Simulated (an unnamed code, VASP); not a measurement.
# LuPd3: VASP beside the unnamed code, part 2 of 2

One calculation is typed for both programs; each brings its own data sets. How far apart do they land? The cell is taken from a series of runs on this material, whose earlier steps may have relaxed, scaled, displaced or heated it; both programs get it as it stands.

VASP 6.6.1 and the unnamed code.

So far: The structure; the unnamed code: relaxation of cell and atoms, RPBE.

## 3. VASP: relaxation of cell and atoms, RPBE

Level of this step: RPBE, 4f electrons in the core; plane waves and PAW (Lu_3, Pd) (VASP).

The same cell, functional, mesh and smearing now go to VASP, with its own data sets.

Lines of VASP's logs that name or quote its potential files are left out.

INCAR reads:

```
SYSTEM = LuPd3
PREC = Accurate
ENCUT = 500
EDIFF = 1E-07
NELM = 120
ISMEAR = 1
SIGMA = 0.2
LREAL = .FALSE.
ALGO = Normal
GGA = RP
NBANDS = 25
LASPH = .TRUE.
LORBIT = 11
LWAVE = .FALSE.
LCHARG = .FALSE.
ISIF = 3
IBRION = 2
NSW = 80
EDIFFG = -0.005
GGA_COMPAT = .FALSE.
NELMIN = 4
```

POSCAR reads:

```
LuPd3
1.0
    4.1316190000      0.0000000000      0.0000000000
    0.0000000000      4.1316190000      0.0000000000
    0.0000000000      0.0000000000      4.1316190000
Lu Pd
1 3
Direct
    0.0000000000      0.0000000000      0.0000000000
    0.0000000000      0.4999998790      0.4999998790
    0.4999998790      0.0000000000      0.4999998790
    0.4999998790      0.4999998790      0.0000000000
```

KPOINTS reads:

```
Automatic mesh
0
Gamma
12 12 12
0 0 0
```

Potentials, in the order of the species: Lu_3 and Pd (PBE family, release 64).

The run is started by

```bash
mpirun -np 1 vasp_std
```

Numbers of over 12 decimals in the logs are rounded to 6 here.

What it wrote:

```text
[banner, memory and clock lines left out]
running    1 mpi-ranks, on    1 nodes
 distrk:  each k-point on    1 cores,    1 groups
 distr:  one band on    1 cores,    1 groups

 POSCAR found type information on POSCAR LuPd
 POSCAR found :  2 types and       4 ions
|                                                                             |
|               ----> ADVICE to this user running VASP <----                  |
|                                                                             |
|     You enforced a specific xc type in the INCAR file but a different       |
|     [... a line on the potential file left out ...]
|     I HOPE YOU KNOW WHAT YOU ARE DOING!                                     |
|                                                                             |

 LDA part: xc-table for (Slater+PW92), standard interpolation
 POSCAR, INCAR and KPOINTS ok, starting setup
 FFT: planning ... GRIDC
 FFT: planning ... GRID_SOFT
 FFT: planning ... GRID
 WAVECAR not read
 entering main loop
       N       E                     dE             d eps       ncg     rms          rms(c)
DAV:   1     0.221226416310E+03    0.22123E+03   -0.18107E+04  6261   0.167E+03
DAV:   2    -0.107294058020E+02   -0.23196E+03   -0.22449E+03  6499   0.532E+02
DAV:   3    -0.218088578693E+02   -0.11079E+02   -0.10329E+02  6730   0.146E+02
DAV:   4    -0.221985518201E+02   -0.38969E+00   -0.37769E+00  6470   0.343E+01
DAV:   5    -0.222041372739E+02   -0.55855E-02   -0.55580E-02  6982   0.179E+00    0.276E+01
DAV:   6    -0.218210573319E+02    0.38308E+00   -0.41303E+00  6670   0.151E+01    0.119E+01
DAV:   7    -0.216888284299E+02    0.13223E+00   -0.15100E+00  7269   0.130E+01    0.951E+00
DAV:   8    -0.216192053973E+02    0.69623E-01   -0.30198E-01  5718   0.427E+00    0.751E-01
DAV:   9    -0.216187018260E+02    0.50357E-03   -0.11056E-02  7104   0.834E-01    0.561E-01
DAV:  10    -0.216185788116E+02    0.12301E-03   -0.48441E-04  6943   0.251E-01    0.401E-02
DAV:  11    -0.216224713794E+02   -0.38926E-02   -0.27254E-02  7220   0.865E-02    0.624E-01
DAV:  12    -0.219023828111E+02   -0.27991E+00   -0.50760E+00  6354   0.139E-01    0.765E-01
DAV:  13    -0.215911467534E+02    0.31124E+00   -0.49491E+00  2793   0.369E-01    0.230E-02
DAV:  14    -0.216182022078E+02   -0.27055E-01   -0.26602E-01  7075   0.677E-02    0.680E-03
DAV:  15    -0.216185706911E+02   -0.36848E-03   -0.46739E-03  3214   0.243E-02    0.796E-03
DAV:  16    -0.216342019501E+02   -0.15631E-01   -0.14265E-01  2488   0.447E-03    0.162E-01
DAV:  17    -0.216183653621E+02    0.15837E-01   -0.20895E+00  2351   0.226E-01    0.717E-03
DAV:  18    -0.216185737793E+02   -0.20842E-03   -0.20864E-03  2338   0.966E-03    0.717E-03
DAV:  19    -0.216185768953E+02   -0.31160E-05   -0.31317E-05  3104   0.312E-03    0.710E-03
DAV:  20    -0.216185772378E+02   -0.34250E-06   -0.50445E-07  2307   0.218E-03    0.710E-03
DAV:  21    -0.216185754365E+02    0.18014E-05   -0.66281E-06  2290   0.223E-03    0.710E-03
DAV:  22    -0.216185768869E+02   -0.14504E-05   -0.15076E-05  2298   0.216E-03    0.710E-03
DAV:  23    -0.216185769152E+02   -0.28297E-07   -0.22911E-07  2285   0.120E-03
   1 F= -.21618577E+02 E0= -.21618802E+02  d E =-.216186E+02
 curvature:   0.00 expect dE= 0.000E+00 dE for cont linesearch  0.000E+00
 trial: gam= 0.00000 g(F)=  0.000E+00 g(S)=  0.875E-02 ort = 0.000E+00 (trialstep = 0.100E+01)
 search vector abs. value=  0.875E-02
 bond charge predicted
       N       E                     dE             d eps       ncg     rms          rms(c)
DAV:   1    -0.218156894962E+02   -0.19711E+00   -0.27052E+00  5910   0.189E+01    0.422E+00
DAV:   2    -0.216987459550E+02    0.11694E+00   -0.16963E+00  6898   0.109E+01    0.253E+00
DAV:   3    -0.216223496932E+02    0.76396E-01   -0.23208E-01  7101   0.497E+00    0.455E-01
DAV:   4    -0.216194363838E+02    0.29133E-02   -0.24662E-02  7029   0.233E+00    0.382E-01
DAV:   5    -0.216191409180E+02    0.29547E-03   -0.93403E-04  6869   0.279E-01    0.245E-01
DAV:   6    -0.216191551682E+02   -0.14250E-04   -0.17695E-04  6086   0.758E-02    0.351E-02
DAV:   7    -0.216191429251E+02    0.12243E-04   -0.86213E-05  7183   0.891E-02    0.292E-02
DAV:   8    -0.216191406384E+02    0.22867E-05   -0.59352E-06  7284   0.354E-02    0.308E-03
DAV:   9    -0.216191403354E+02    0.30296E-06   -0.16185E-07  2994   0.296E-03    0.134E-03
DAV:  10    -0.216191404161E+02   -0.80722E-07   -0.15024E-08  2260   0.374E-03
   2 F= -.21619140E+02 E0= -.21619138E+02  d E =-.563501E-03
 trial-energy change:   -0.000564  1 .order   -0.000437   -0.008752    0.007878
 step:   0.5376(harm=  0.5263)  dis= 0.00000  next Energy=   -21.620949 (dE=-0.237E-02)
 bond charge predicted
       N       E                     dE             d eps       ncg     rms          rms(c)
DAV:   1    -0.216609216455E+02   -0.41781E-01   -0.57649E-01  5926   0.870E+00    0.181E+00
DAV:   2    -0.216330974706E+02    0.27824E-01   -0.30504E-01  6896   0.453E+00    0.102E+00
DAV:   3    -0.216215894386E+02    0.11508E-01   -0.41454E-02  7133   0.227E+00    0.183E-01
DAV:   4    -0.216209607699E+02    0.62867E-03   -0.29856E-03  6868   0.725E-01    0.957E-02
DAV:   5    -0.216209543310E+02    0.64389E-05   -0.80588E-05  6834   0.829E-02    0.691E-02
DAV:   6    -0.216209525006E+02    0.18304E-05   -0.27822E-05  6798   0.615E-02    0.839E-03
DAV:   7    -0.216209525496E+02   -0.49065E-07   -0.17881E-06  6773   0.106E-02    0.303E-03
DAV:   8    -0.216209528938E+02   -0.34413E-06   -0.39768E-08  2287   0.279E-03    0.515E-04
DAV:   9    -0.216209529154E+02   -0.21604E-07   -0.22552E-08  2249   0.215E-03
   3 F= -.21620953E+02 E0= -.21621055E+02  d E =-.237600E-02
 curvature:  -0.26 expect dE=-0.116E-06 dE for cont linesearch -0.116E-06
 trial: gam= 0.00000 g(F)=  0.796E-47 g(S)=  0.440E-06 ort =-0.621E-04 (trialstep = 0.908E+00)
 search vector abs. value=  0.440E-06
 reached required accuracy - stopping structural energy minimisation
```

From OUTCAR (step 3):

```text
ion  position               nearest neighbor table
   1  0.000  0.000  0.000-   2 2.92   3 2.92   4 2.92   2 2.92   3 2.92   2 2.92   4 2.92   3 2.92
                             4 2.92   2 2.92   3 2.92   4 2.92
   2  0.000  0.500  0.500-   1 2.92   3 2.92   4 2.92   4 2.92   1 2.92   3 2.92   1 2.92   3 2.92
                             4 2.92   4 2.92   1 2.92   3 2.92
   3  0.500  0.000  0.500-   1 2.92   2 2.92   4 2.92   4 2.92   1 2.92   2 2.92   1 2.92   2 2.92
                             4 2.92   4 2.92   2 2.92   1 2.92
   4  0.500  0.500  0.000-   1 2.92   2 2.92   3 2.92   3 2.92   1 2.92   2 2.92   1 2.92   2 2.92
                             3 2.92   3 2.92   1 2.92   2 2.92

  LATTYP: Found a simple cubic cell.
 ALAT       =     4.1316190000

 Subroutine GETGRP returns: Found 48 space group operations
 (whereof 48 operations were pure point group operations)

The static configuration has the point symmetry O_h .

 Found     84 irreducible k-points:

   k-points           NKPTS =     84   k-points in BZ     NKDIM =     84   number of bands    NBANDS=     25

   dimension x,y,z NGX =    30 NGY =   30 NGZ =   30
   dimension x,y,z NGXF=    60 NGYF=   60 NGZF=   60

   ENCUT  =  500.0 eV  36.75 Ry    6.06 a.u.   7.53  7.53  7.53*2*pi/ulx,y,z

   NELECT =      39.0000    total number of electrons

 k-points in reciprocal lattice and weights: Automatic mesh
   0.00000000  0.00000000  0.00000000       0.001
   0.08333333  0.00000000  0.00000000       0.003
   0.16666667  0.00000000  0.00000000       0.003
   0.25000000  0.00000000  0.00000000       0.003
   0.33333333  0.00000000  0.00000000       0.003
   0.41666667  0.00000000  0.00000000       0.003
   0.50000000  0.00000000  0.00000000       0.002
   0.08333333  0.08333333  0.00000000       0.007
   0.16666667  0.08333333  0.00000000       0.014
[...]
0.50000000  0.50000000  0.41666667       0.003
   0.50000000  0.50000000  0.50000000       0.001

 average (electrostatic) potential at core
       1 -27.7886       2 -72.8435       3 -72.8435       4 -72.8435

 E-fermi :   7.1824

 k-point     1 :       0.0000    0.0000    0.0000
  band No.  band energies     occupation
    ...
     15       6.3210      2.00000
     16       6.7980      2.02041
     17       7.2234      0.66095
     18       7.2234      0.66095
     19       7.2234      0.66095
     20      10.6705     -0.00000
     21      10.6705     -0.00000
     22      10.6705     -0.00000
     23      11.0816     -0.00000
     24      11.0816     -0.00000
    ...

 k-point     2 :       0.0833    0.0000    0.0000
  band No.  band energies     occupation
    ...
     15       6.3254      2.00000
     16       6.7568      2.01034
     17       7.0874      1.71222
     18       7.0874      1.71222
     19       7.2235      0.66001
     20       9.9740     -0.00000
     21      10.6701     -0.00000
     22      10.6701     -0.00000
     23      11.0380     -0.00000
     24      11.5021      0.00000
    ...

 k-point     3 :       0.1667    0.0000    0.0000
  band No.  band energies     occupation
    ...
     15       6.3339      2.00000
     16       6.6372      2.00080
     17       6.7385      2.00739
     18       6.7385      2.00739
     19       7.2238      0.65754
     20       8.9469     -0.00000
     21      10.5933     -0.00000
     22      10.5933     -0.00000
     23      10.9150     -0.00000
     24      11.7943      0.00000
    ...

  Total        0.0034879      0.0034879      0.0034879      0.0000000      0.0000000     -0.0000000
  in kB        0.0799970      0.0799970      0.0799970      0.0000000      0.0000000     -0.0000000
  external PRESSURE =       0.0799970 kB  Pullay stress =       0.0000000 kB

  energy-cutoff  :      500.00
  volume of cell :       69.86
      direct lattice vectors                 reciprocal lattice vectors
     4.118443094  0.000000000  0.000000000     0.242810202  0.000000000  0.000000000
    -0.000000000  4.118443094 -0.000000000    -0.000000000  0.242810202  0.000000000
    -0.000000000 -0.000000000  4.118443094    -0.000000000  0.000000000  0.242810202

 POSITION                                       TOTAL-FORCE (eV/Angst)
 -----------------------------------------------------------------------------------
      0.00000      0.00000      0.00000         0.000000      0.000000      0.000000
     -0.00000      2.05922      2.05922        -0.000000     -0.000000      0.000000
      2.05922      0.00000      2.05922        -0.000000     -0.000000      0.000000
      2.05922      2.05922      0.00000         0.000000      0.000000      0.000000
 -----------------------------------------------------------------------------------
    total drift:                                0.000257      0.000257      0.000257

  FREE ENERGIE OF THE ION-ELECTRON SYSTEM (eV)
  ---------------------------------------------------
  free  energy   TOTEN  =       -21.6209529154 eV

  energy  without entropy=      -21.6212589194  energy(sigma->0) =      -21.62105492

 reached required accuracy - stopping structural energy minimisation

 total charge
# of ion       s       p       d       tot
------------------------------------------
    1        0.471   6.591   0.997   8.058
    2        0.496   0.371   8.566   9.434
    3        0.496   0.371   8.566   9.434
    4        0.496   0.371   8.566   9.434
--------------------------------------------------
tot          1.959   7.705  26.696  36.360

[... 3 further parts left out ...]
```

CONTCAR:

```
LuPd3
   1.00000000000000
     4.1184430936436538    0.0000000000000000    0.0000000000000000
    -0.0000000000000000    4.1184430936436538   -0.0000000000000000
    -0.0000000000000000   -0.0000000000000000    4.1184430936436538
  Lu              Pd
     1     3
Direct
     0.0000000000000000    0.0000000000000000    0.0000000000000000
     0.0000000000000000    0.4999998790000006    0.4999998790000006
     0.4999998790000006    0.0000000000000000    0.4999998790000006
     0.4999998790000006    0.4999998790000006    0.0000000000000000
```

The data set Lu_3 holds the 4f electrons frozen in the core, so no f bands or f moments appear. The run keeps the 48 symmetry operations of its start, so it cannot find a distortion of lower symmetry.

## 4. Differences

Known differences besides the potentials themselves: the data sets hold 79 valence electrons in the unnamed code (on its default PAW (the set named soft_2) files) and 39 in VASP; the cutoff is 420 eV in the unnamed code and 500 eV in VASP; the unnamed code makes its cores anew for this functional, VASP keeps those of its PBE data sets; the unnamed code adds a Pulay correction to the stress that steers its cell, VASP none. Total energies have different zeros and are not compared.

The two programs side by side:

```
                                         quantity  unnamed  VASP  difference
                                      volume (Å³)   70.51  69.86     +0.94 %
edge a after relaxation, in the typed setting (Å)   4.131  4.118     +0.32 %
```

## 5. Summary of results

```json
{
 "difference in volume (relaxation of cell and atoms, RPBE)": "0.94 %"
}
```

In words: The difference in volume is 0.94 % (relaxation of cell and atoms, RPBE), within the 1.2 % picked in this series as the mark of a large difference, as far as the stopping tolerances let one tell. The data sets hold unlike numbers of valence electrons (79 in the unnamed code and 39 in VASP), so part of the differences may come from the potentials. How closely two codes agree says nothing of how well the functional describes the real material.

[Lines on the potential files, build, host, timing and source positions are cut from VASP's logs without a mark.]

[Logs are printed without paths, hosts, clocks, repeated set-up lines and the standing remarks that a program may print on its own settings, such as how far it seeks lower states.]

[Hosts, paths, dates, database ids (printed as entryN), source tags and the programs' standing remarks are cut or masked in the printed files.]

[VASP runs that did not converge can be left out without a line of their own.]
